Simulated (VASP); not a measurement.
TaF3:

```xyz
4
Lattice="3.9012 0.0000 0.0000 0.0000 3.9012 0.0000 0.0000 0.0000 3.9012" Properties=species:S:1:pos:R:3 pbc="T T T"
Ta    0.0000    0.0000    0.0000
F     1.9506    0.0000    0.0000
F     0.0000    1.9506    0.0000
F     0.0000    0.0000    1.9506
```

Base run:

| Property | Result |
| --- | --- |
| Program | VASP 6.6.1 |
| Functional | PBEsol |
| Potentials or basis | VASP PAW PBE potentials, release 64 (Ta_pv, F) |
| Cutoff | 520 eV |
| k mesh | 5 × 5 × 5 |
| Occupations | gaussian, width 0.05 eV |
| Spin | no spin polarisation |
| Hubbard terms | Ta d U = 2.0 eV, J = 0.5 eV |

Its results: band gap on the k mesh none (metal or under the smearing width); pressure 23.0 GPa.

Task: The run is repeated on the same cell with these changes: spin from no spin polarisation to collinear spin, typed start; further incar settings from ALGO = Fast; EDIFF = 1e-07; NBANDS = 24 to ALGO = Normal; EDIFF = 1e-06; NBANDS = 28. What comes out?

Result: Band gap on the k mesh none (metal or under the smearing width); pressure 28.1 GPa; net moment 1.98 μB per cell; site moments Ta +1.52; F +0.03 μB.

Caveats: the PAW data sets were made with another functional, which shifts forces and pressure a little; U without spin polarisation on a metal has little footing (some runs); the pressure on the cell as given is tens of GPa (some runs).

Not every run made on this cell is shown here.

Time and hardware: of two timed runs behind this (PBEsol+U single point; inputs of 4 atoms), the shorter took 13 s of wall time and the longer 23 s, on one MPI rank of AMD EPYC 9R45 (Zen 5). Launch command: `mpirun -np 1 vasp_std > vasp.out`. The hosts were shared with other jobs, which can slow a run.
